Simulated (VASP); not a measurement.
# YIn23S24 (a cell with a defect) in VASP: single point with LDA

Aim: the single point of YIn23S24 (a cell with a defect) with LDA.

All numbers are computed with VASP 6.6.1; they aren't measurements. Logs are shortened: lines on timing, memory, paths and dates and some standing lists are left out, and cuts for length are marked.

### Step 1. The cell of the first run

The cell holds a defect, 48 atoms: a = 8.761 Å, b = 10.680 Å, c = 11.848 Å, α = 90.00°, β = 90.00°, γ = 90.00°.

### Step 2. Single point, LDA

INCAR

```
  PREC = Accurate
  ENCUT = 520
  EDIFF = 1E-6
  ISMEAR = -1
  SIGMA = 0.01
  LREAL = Auto
  LASPH = T
  NELM = 80
  ALGO = Normal
  ISIF = 2
  LWAVE = F
  LCHARG = F
  NBANDS = 257
```

KPOINTS

```
regular mesh
0
Gamma
  1 1 1
```

POSCAR

```
YIn23S24
1.0
    8.7608672439      0.0000000000      0.0000000000
    0.0000000000     10.6796929304      0.0000000000
    0.0000000000      0.0000000000     11.8484815504
In S Y
23 24 1
Direct
    0.1890886479      0.6247230199      0.1678743923
    0.3120239245      0.3823897447      0.1666499657
    0.4508474529      0.8761799030      0.0002538444
    0.0593719145      0.1238412377      0.0002670339
    0.2128030594      0.6255825371      0.5002794564
    0.4384786595      0.8781511874      0.3364258786
    0.0622863499      0.1155560151      0.3299978546
    0.1890796121      0.6247445952      0.8326847520
    0.3120406797      0.3824224695      0.8339516345
    0.4385137226      0.8781447591      0.6640702591
    0.0623313979      0.1155604943      0.6705370897
    0.6992506289      0.6274393573      0.1721576102
    0.8055376573      0.3799388000      0.1655383992
    0.9412824290      0.8809416961      0.0002523691
    0.5604069865      0.1237652710      0.0002454854
    0.6927384623      0.6231117015      0.5002966645
    0.7995295516      0.3756278154      0.5002410643
    0.9416841166      0.8750228528      0.3332063906
    0.5523003297      0.1237382305      0.3345646768
    0.6992115216      0.6273931685      0.8284319778
    0.8057054838      0.3799430402      0.8348984402
    0.9416447135      0.8750300691      0.6673694196
    0.5522032013      0.1237794146      0.6659960489
    0.2596527845      0.8534071338      0.1652928100
    0.2481594296      0.1510509192      0.1643136201
    0.0048587393      0.6507080970      0.0002866619
    0.5039802951      0.3560908131      0.0002792009
    0.2474343119      0.8529689364      0.5002634498
    0.2505579442      0.1158018982      0.5002803244
    0.0008429920      0.6473212108      0.3315405718
    0.4777479175      0.3517009234      0.3426506892
    0.2596548978      0.8534220784      0.8352441881
    0.2482009377      0.1510712265      0.8362466305
    0.0009161431      0.6473299070      0.6690116953
    0.4777938683      0.3517400514      0.6578916388
    0.7539571793      0.8582399422      0.1658450434
    0.7462574965      0.1506659783      0.1715793846
    0.5154221210      0.6467234207      0.0002793611
    0.9931462466      0.3545327529      0.0002718118
    0.7563363920      0.8537022949      0.5002759828
    0.7426159849      0.1456504979      0.5002949924
    0.5061530617      0.6482586483      0.3350941246
    1.0055993010      0.3491284474      0.3413297472
    0.7539444143      0.8582093864      0.8346857174
    0.7461950356      0.1507015789      0.8289376153
    0.5061414670      0.6482607812      0.6654512152
    1.0055821706      0.3491261010      0.6592341950
    0.2522528755      0.3507843892      0.5003129805
```

Potentials or basis: VASP PAW LDA potentials, release 64 (In_d, S, Y_sv).

Started as:

```console
$ cat potpaw_LDA.64/In_d/POTCAR potpaw_LDA.64/S/POTCAR potpaw_LDA.64/Y_sv/POTCAR > POTCAR
$ mpirun -np 1 vasp_gam > vasp.out
```

OUTCAR:

```text
PREC = Accurate
   ENCUT = 520
   EDIFF = 1E-6
   ISMEAR = -1
   LREAL = Auto
   LASPH = T
   NELM = 80
   ISIF = 2

 ion  position               nearest neighbor table
   1  0.189  0.625  0.168-  24 2.52  30 2.56  26 2.57   2 2.80   5 3.94  18 3.96   8 3.97   6 4.01
                            14 4.02
   2  0.312  0.382  0.167-  25 2.53  31 2.56  27 2.61   1 2.80  43 3.41   9 3.94  48 4.00  19 4.00

   3  0.451  0.876  0.000-  38 2.51  32 2.59  24 2.59  15 2.81  44 3.31  36 3.31   6 3.98  10 3.98
                            20 3.99  12 3.99
   4  0.059  0.124  0.000-  39 2.53  25 2.57  33 2.57  14 2.79  11 3.91   7 3.91
   5  0.213  0.626  0.500-  28 2.45  34 2.74  30 2.74  48 2.96  46 3.24  42 3.24  10 3.87   6 3.87
                             1 3.94   8 3.94
   6  0.438  0.878  0.336-  42 2.53  24 2.58  28 2.58  19 2.81  40 3.40   5 3.87  10 3.88   3 3.98
                             1 4.01  16 4.02  12 4.02
   7  0.062  0.116  0.330-  43 2.55  25 2.58  29 2.61  18 2.78  37 3.37  48 3.63   4 3.91
   8  0.189  0.625  0.833-  32 2.52  34 2.56  26 2.57   9 2.80   5 3.94  22 3.96   1 3.97  10 4.01
                            14 4.02
   9  0.312  0.382  0.834-  33 2.53  35 2.56  27 2.61   8 2.80  47 3.41   2 3.94  48 4.00  23 4.00

  10  0.439  0.878  0.664-  46 2.53  32 2.58  28 2.58  23 2.81  40 3.40   5 3.87   6 3.88   3 3.98
                             8 4.01  16 4.02  20 4.02
  11  0.062  0.116  0.671-  47 2.55  33 2.58  29 2.61  22 2.78  45 3.37  48 3.63   4 3.91
  12  0.699  0.627  0.172-  36 2.51  42 2.58  38 2.60  13 2.80  30 3.25  26 3.37  16 3.89  18 3.89
                             3 3.99  14 4.00   6 4.02
  13  0.806  0.380  0.166-  37 2.50  39 2.57  43 2.74  12 2.80  27 3.30  21 3.92  17 3.97  15 3.99

  14  0.941  0.881  0.000-  26 2.52  44 2.57  36 2.57   4 2.79  22 3.94  18 3.95  12 4.00  20 4.00
                             8 4.02   1 4.02
  15  0.560  0.124  0.000-  27 2.53  45 2.62  37 2.62   3 2.81  33 3.37  25 3.37  23 3.96  19 3.96
                            13 3.99  21 3.99
  16  0.693  0.623  0.500-  40 2.52  46 2.56  42 2.56  17 2.80  30 3.37  34 3.37  20 3.89  12 3.89
                            22 3.99  18 3.99  10 4.02   6 4.02
  17  0.800  0.376  0.500-  41 2.51  43 2.62  47 2.62  16 2.80  31 3.39  35 3.39  21 3.97  13 3.97
                            19 3.97  23 3.97  48 3.98
  18  0.942  0.875  0.333-  30 2.49  40 2.57  36 2.58   7 2.78  28 3.34  12 3.89  14 3.95  22 3.96
                             1 3.96  16 3.99
  19  0.552  0.124  0.335-  31 2.52  41 2.59  37 2.59   6 2.81  29 3.29  25 3.35  23 3.93  15 3.96
                            17 3.97   2 4.00  48 4.08
  20  0.699  0.627  0.828-  44 2.51  46 2.58  38 2.60  21 2.80  34 3.26  26 3.37  16 3.89  22 3.89
                             3 3.99  14 4.00  10 4.02
  21  0.806  0.380  0.835-  45 2.50  39 2.57  47 2.74  20 2.80  27 3.30  13 3.92  17 3.97  15 3.99
[... 15 lines left out ...]
  34  0.001  0.647  0.669-  22 2.49   8 2.56   5 2.74  20 3.26  16 3.37
  35  0.478  0.352  0.658-  23 2.52   9 2.56  48 2.72  17 3.39
  36  0.754  0.858  0.166-  12 2.51  14 2.57  18 2.58   3 3.31
  37  0.746  0.151  0.172-  13 2.50  19 2.59  15 2.62   7 3.37
  38  0.515  0.647  0.000-   3 2.51  20 2.60  12 2.60
  39  0.993  0.355  0.000-   4 2.53  13 2.57  21 2.57
  40  0.756  0.854  0.500-  16 2.52  18 2.57  22 2.57  10 3.40   6 3.40
  41  0.743  0.146  0.500-  17 2.51  19 2.59  23 2.59
  42  0.506  0.648  0.335-   6 2.53  16 2.56  12 2.58   5 3.24
  43  0.006  0.349  0.341-   7 2.55  17 2.62  13 2.74  48 2.87   2 3.41
  44  0.754  0.858  0.835-  20 2.51  14 2.57  22 2.58   3 3.31
  45  0.746  0.151  0.829-  21 2.50  23 2.59  15 2.62  11 3.37
  46  0.506  0.648  0.665-  10 2.53  16 2.56  20 2.58   5 3.24
  47  0.006  0.349  0.659-  11 2.55  17 2.62  21 2.74  48 2.87   9 3.41
  48  0.252  0.351  0.500-  29 2.51  35 2.72  31 2.72  47 2.87  43 2.87   5 2.96  11 3.63   7 3.63
                            17 3.98   9 4.00   2 4.00  23 4.08  19 4.08

  LATTYP: Found a simple orthorhombic cell.
 ALAT       =     8.7608672439
 B/A-ratio  =     1.2190223448
 C/A-ratio  =     1.3524324956

  Lattice vectors:

 A1 = (   8.7608672439,   0.0000000000,   0.0000000000)
 A2 = (   0.0000000000,  10.6796929304,   0.0000000000)
 A3 = (   0.0000000000,   0.0000000000,  11.8484815504)

Analysis of symmetry for initial positions (statically):
=====================================================================
 Subroutine PRICEL returns:
 Original cell was already a primitive cell.

 Routine SETGRP: Setting up the symmetry group for a
 simple orthorhombic supercell.

 Subroutine GETGRP returns: Found  1 space group operations
 (whereof  1 operations were pure point group operations)
 out of a pool of  8 trial point group operations.

The static configuration has the point symmetry C_1 .

Analysis of symmetry for dynamics (positions and initial velocities):
[... 132 lines left out ...]
----------------------------------------------------------------------------------------

 KPOINTS: regular mesh

Automatic generation of k-mesh.
 Grid dimensions read from file:
 generate k-points for:    1    1    1

 Generating k-lattice:

  Cartesian coordinates                     Fractional coordinates (reciprocal lattice)
     0.114143951  0.000000000  0.000000000     1.000000000  0.000000000  0.000000000
     0.000000000  0.093635651  0.000000000     0.000000000  1.000000000  0.000000000
     0.000000000  0.000000000  0.084399000     0.000000000  0.000000000  1.000000000

  Length of vectors
     0.114143951  0.093635651  0.084399000

  Shift w.r.t. Gamma in fractional coordinates (k-lattice)
     0.000000000  0.000000000  0.000000000

 Subroutine IBZKPT returns following result:
 ===========================================

 Found      1 irreducible k-points:

 Following reciprocal coordinates:
            Coordinates               Weight
  0.000000  0.000000  0.000000      1.000000
   k-points           NKPTS =      1   k-points in BZ     NKDIM =      1   number of bands    NBANDS=    257
   number of dos      NEDOS =    301   number of ions     NIONS =     48
   total plane-waves  NPLWV = 504000
   dimension x,y,z NGX =    70 NGY =   80 NGZ =   90
   dimension x,y,z NGXF=   140 NGYF=  160 NGZF=  180
   ions per type =              23  24   1
   NGX,Y,Z   is equivalent  to a cutoff of  13.28, 12.45, 12.63 a.u.
   NGXF,Y,Z  is equivalent  to a cutoff of  26.57, 24.91, 25.26 a.u.
 SYSTEM =  unknown system
   PREC   = accura    normal or accurate (medium, high low for compatibility)
   ISTART =      0    job   : 0-new  1-cont  2-samecut
   ICHARG =      2    charge: 1-file 2-atom 10-const
   ISPIN  =      1    spin polarized calculation?
   LNONCOLLINEAR =      F non collinear calculations
   LSORBIT =      F    spin-orbit coupling
   LASPH  =      T    aspherical Exc in radial PAW
   ENCUT  =  520.0 eV  38.22 Ry    6.18 a.u.  16.29 19.86 22.03*2*pi/ulx,y,z
   NELM   =     80;   NELMIN=  2; NELMDL= -5     # of ELM steps
   EDIFF  = 0.1E-05   stopping-criterion for ELM
   LREAL  =      T    real-space projection
   EDIFFG = 0.1E-04   stopping-criterion for IOM
   NSW    =      0    number of steps for IOM
   IBRION =     -1    ionic relax: 0-MD 1-quasi-New 2-CG
   NFREE  =      0    steps in history (QN), initial steepest desc. (CG)
   ISIF   =      2    stress and relaxation
   ISYM   =      2    0-nonsym 1-usesym 2-fastsym
   POTIM  = 0.5000    time-step for ionic-motion
   TEBEG  =    0.0;   TEEND  =   0.0 temperature during run
   PSTRESS=    0.0 pullay stress
   NELECT =     454.0000    total number of electrons
   NUPDOWN=      -1.0000    fix difference up-down
   EMIN   =  10.00;   EMAX   =-10.00  energy-range for DOS
   EFERMI =   0.00;   METHOD = LEGACY
   ISMEAR =    -1;   SIGMA  =   0.01  broadening in eV -4-tet -1-fermi 0-gaus
   EFERMI_NEDOS =   21; number of points for ismear=-14 and -15
   IALGO  =     38    algorithm
   IMIX   =      4    mixing-type and parameters
     AMIX     =   0.40;   BMIX     =  1.00
     AMIX_MAG =   1.60;   BMIX_MAG =  1.00
  volume/ion in A,a.u.               =      23.10       155.86
  Fermi-wavevector in a.u.,A,eV,Ry     =   1.215730  2.297397 20.109415  1.478000
  Thomas-Fermi vector in A             =   2.351108
   LORBIT       =      0    0 simple, 1 ext, 2 COOP (PROOUT), +10 PAW based schemes
   GGA     = CA    functional components
   LHFCALC =     F    Hartree Fock is set to
   AEXX    =    0.0000 exact exchange contribution
   IVDW    =     0    specifies the selected vdW correction
   LEPSILON=     F    determine dielectric tensor
   LRPA    =     F    only Hartree local field effects (RPA)
 non-spin polarized calculation
  energy-cutoff  :      520.00
  volume of cell :     1108.58
 maximum number of plane-waves:     14902
 NGX is ok and might be reduce to    70
   NGX = 33   NGY = 39   NGZ = 45

 number of electron     454.0000054 magnetization

 Free energy of the ion-electron system (eV)
  ---------------------------------------------------
  ext. energy  EPLUGINS =         0.00000000
  ---------------------------------------------------
  free energy    TOTEN  =      -222.66418860 eV

  energy without entropy =     -222.66418860  energy(sigma->0) =     -222.66418860

 E-fermi :   5.6891     XC(G=0): -10.1769

 val. band max:        5.4455012257   @ k =   0.0000   0.0000   0.0000
 cond. band min:       6.6920506175   @ k =   0.0000   0.0000   0.0000
 fundamental gap:      1.2465493918
 Fermi energy:         5.6891001926

 k-point     1 :       0.0000    0.0000    0.0000
  band No.  band energies     occupation
      1     -36.3850      2.00000
      2     -16.6044      2.00000
      3     -16.6041      2.00000
      4     -16.5804      2.00000
      5      -9.1471      2.00000
      6      -9.1063      2.00000
[... 231 lines left out ...]
    238       7.8005      0.00000
    239       7.9965      0.00000
 [bands above 239 left out]

------------------------ aborting loop because EDIFF is reached ----------------------------------------

  FORCE on cell =-STRESS in cart. coord.  units (eV):
  Direction    XX          YY          ZZ          XY          YZ          ZX
  --------------------------------------------------------------------------------------
  -------------------------------------------------------------------------------------
  Total       -4.3180573    -26.2704888     -9.1599527     -0.0396572      0.0065508     -0.0095648
  in kB       -6.2406585    -37.9673403    -13.2383925     -0.0573144      0.0094676     -0.0138234
  external PRESSURE =     -19.1487971 kB  Pullay stress =       0.0000000 kB

 VOLUME and BASIS-vectors are now :
 -----------------------------------------------------------------------------
  energy-cutoff  :      520.00
  volume of cell :     1108.58
      direct lattice vectors                 reciprocal lattice vectors
     8.760867244  0.000000000  0.000000000     0.114143951  0.000000000  0.000000000
     0.000000000 10.679692930  0.000000000     0.000000000  0.093635651  0.000000000
     0.000000000  0.000000000 11.848481550     0.000000000  0.000000000  0.084399000

 POSITION                                       TOTAL-FORCE (eV/Angst)
 -----------------------------------------------------------------------------------
      1.65658      6.67185      1.98906        -0.070662      0.034084     -0.006671
      2.73360      4.08381      1.97455         0.031317     -0.045022      0.012239
      3.94981      9.35733      0.00301        -0.054093     -0.035784     -0.002228
      0.52015      1.32259      0.00316         0.037274      0.034930      0.004341
      1.86434      6.68103      5.92755         0.002131      0.048439      0.004397
      3.84145      9.37839      3.98614        -0.027787     -0.024628      0.018370
[... 40 lines left out ...]
      0.04890      3.72856      7.81092        -0.039065     -0.044211     -0.036907
      2.20995      3.74627      5.92795        -0.004492     -0.036569     -0.002502
 -----------------------------------------------------------------------------------
    total drift:                                0.004350     -0.010452      0.018594

  FREE ENERGIE OF THE ION-ELECTRON SYSTEM (eV)
  ---------------------------------------------------
  free  energy   TOTEN  =      -222.6641885989 eV

  energy  without entropy=     -222.6641885988  energy(sigma->0) =     -222.66418860
```

Wall time 9.2 min (1 thread of Intel Xeon Platinum 8259CL at 2.50GHz (Skylake/Cascade Lake), shared host); peak memory 0.74 GiB.

What came out:

```
Free energy            : -222.6642 eV
Pressure               : -1.9 GPa
Largest force          : 0.105 eV/Å
Band gap on the k mesh : 1.25 eV
```

Forces on the atoms (eV/Å):
```
In  -0.071  0.034 -0.007
In   0.031 -0.045  0.012
In  -0.054 -0.036 -0.002
In   0.037  0.035  0.004
In   0.002  0.048  0.004
In  -0.028 -0.025  0.018
In   0.029  0.034 -0.009
In  -0.071  0.035  0.004
In   0.041 -0.048 -0.018
In  -0.039 -0.024 -0.012
In   0.033  0.026  0.005
In  -0.037  0.019 -0.007
In   0.032 -0.030 -0.022
In  -0.049 -0.028 -0.004
In   0.013  0.040 -0.001
In  -0.049  0.046 -0.001
In   0.058 -0.042  0.012
In  -0.025 -0.037 -0.016
In   0.040  0.030  0.004
In  -0.042  0.014  0.010
In   0.019 -0.033  0.034
In  -0.015 -0.038  0.016
In   0.041  0.030 -0.017
S    0.085 -0.049  0.005
S   -0.085  0.040  0.001
S    0.091  0.046 -0.002
S   -0.071 -0.041  0.002
S    0.085 -0.049 -0.001
S   -0.083  0.057  0.001
S    0.077  0.066 -0.026
S   -0.077 -0.056 -0.022
S    0.085 -0.050 -0.005
S   -0.085  0.040 -0.002
S    0.074  0.067  0.025
S   -0.078 -0.055  0.025
S    0.091 -0.051  0.000
S   -0.081  0.046 -0.001
S    0.081  0.053  0.000
S   -0.087 -0.042  0.000
S    0.089 -0.043  0.000
S   -0.090  0.051 -0.001
S    0.077  0.046  0.014
S   -0.040 -0.044  0.035
S    0.090 -0.051  0.000
S   -0.079  0.045  0.001
S    0.077  0.047 -0.015
S   -0.039 -0.044 -0.037
Y   -0.004 -0.037 -0.003
```

Stress tensor (GPa, compression positive):
```
-0.62 -0.01  0.00
-0.01 -3.80  0.00
 0.00  0.00 -1.32
```

Levels at points of the mesh, in eV from the valence-band top:
```tsv
k point	band 224	band 225	band 226	band 227	band 228	band 229	band 230	band 231
(0.00, 0.00, 0.00)	-0.58	-0.52	-0.18	0.00	1.25	1.71	1.91	1.93
```

Caveat: the k points lie up to 0.72 Å⁻¹ apart; spin-orbit coupling is left out, which moves the levels of the heavy elements.
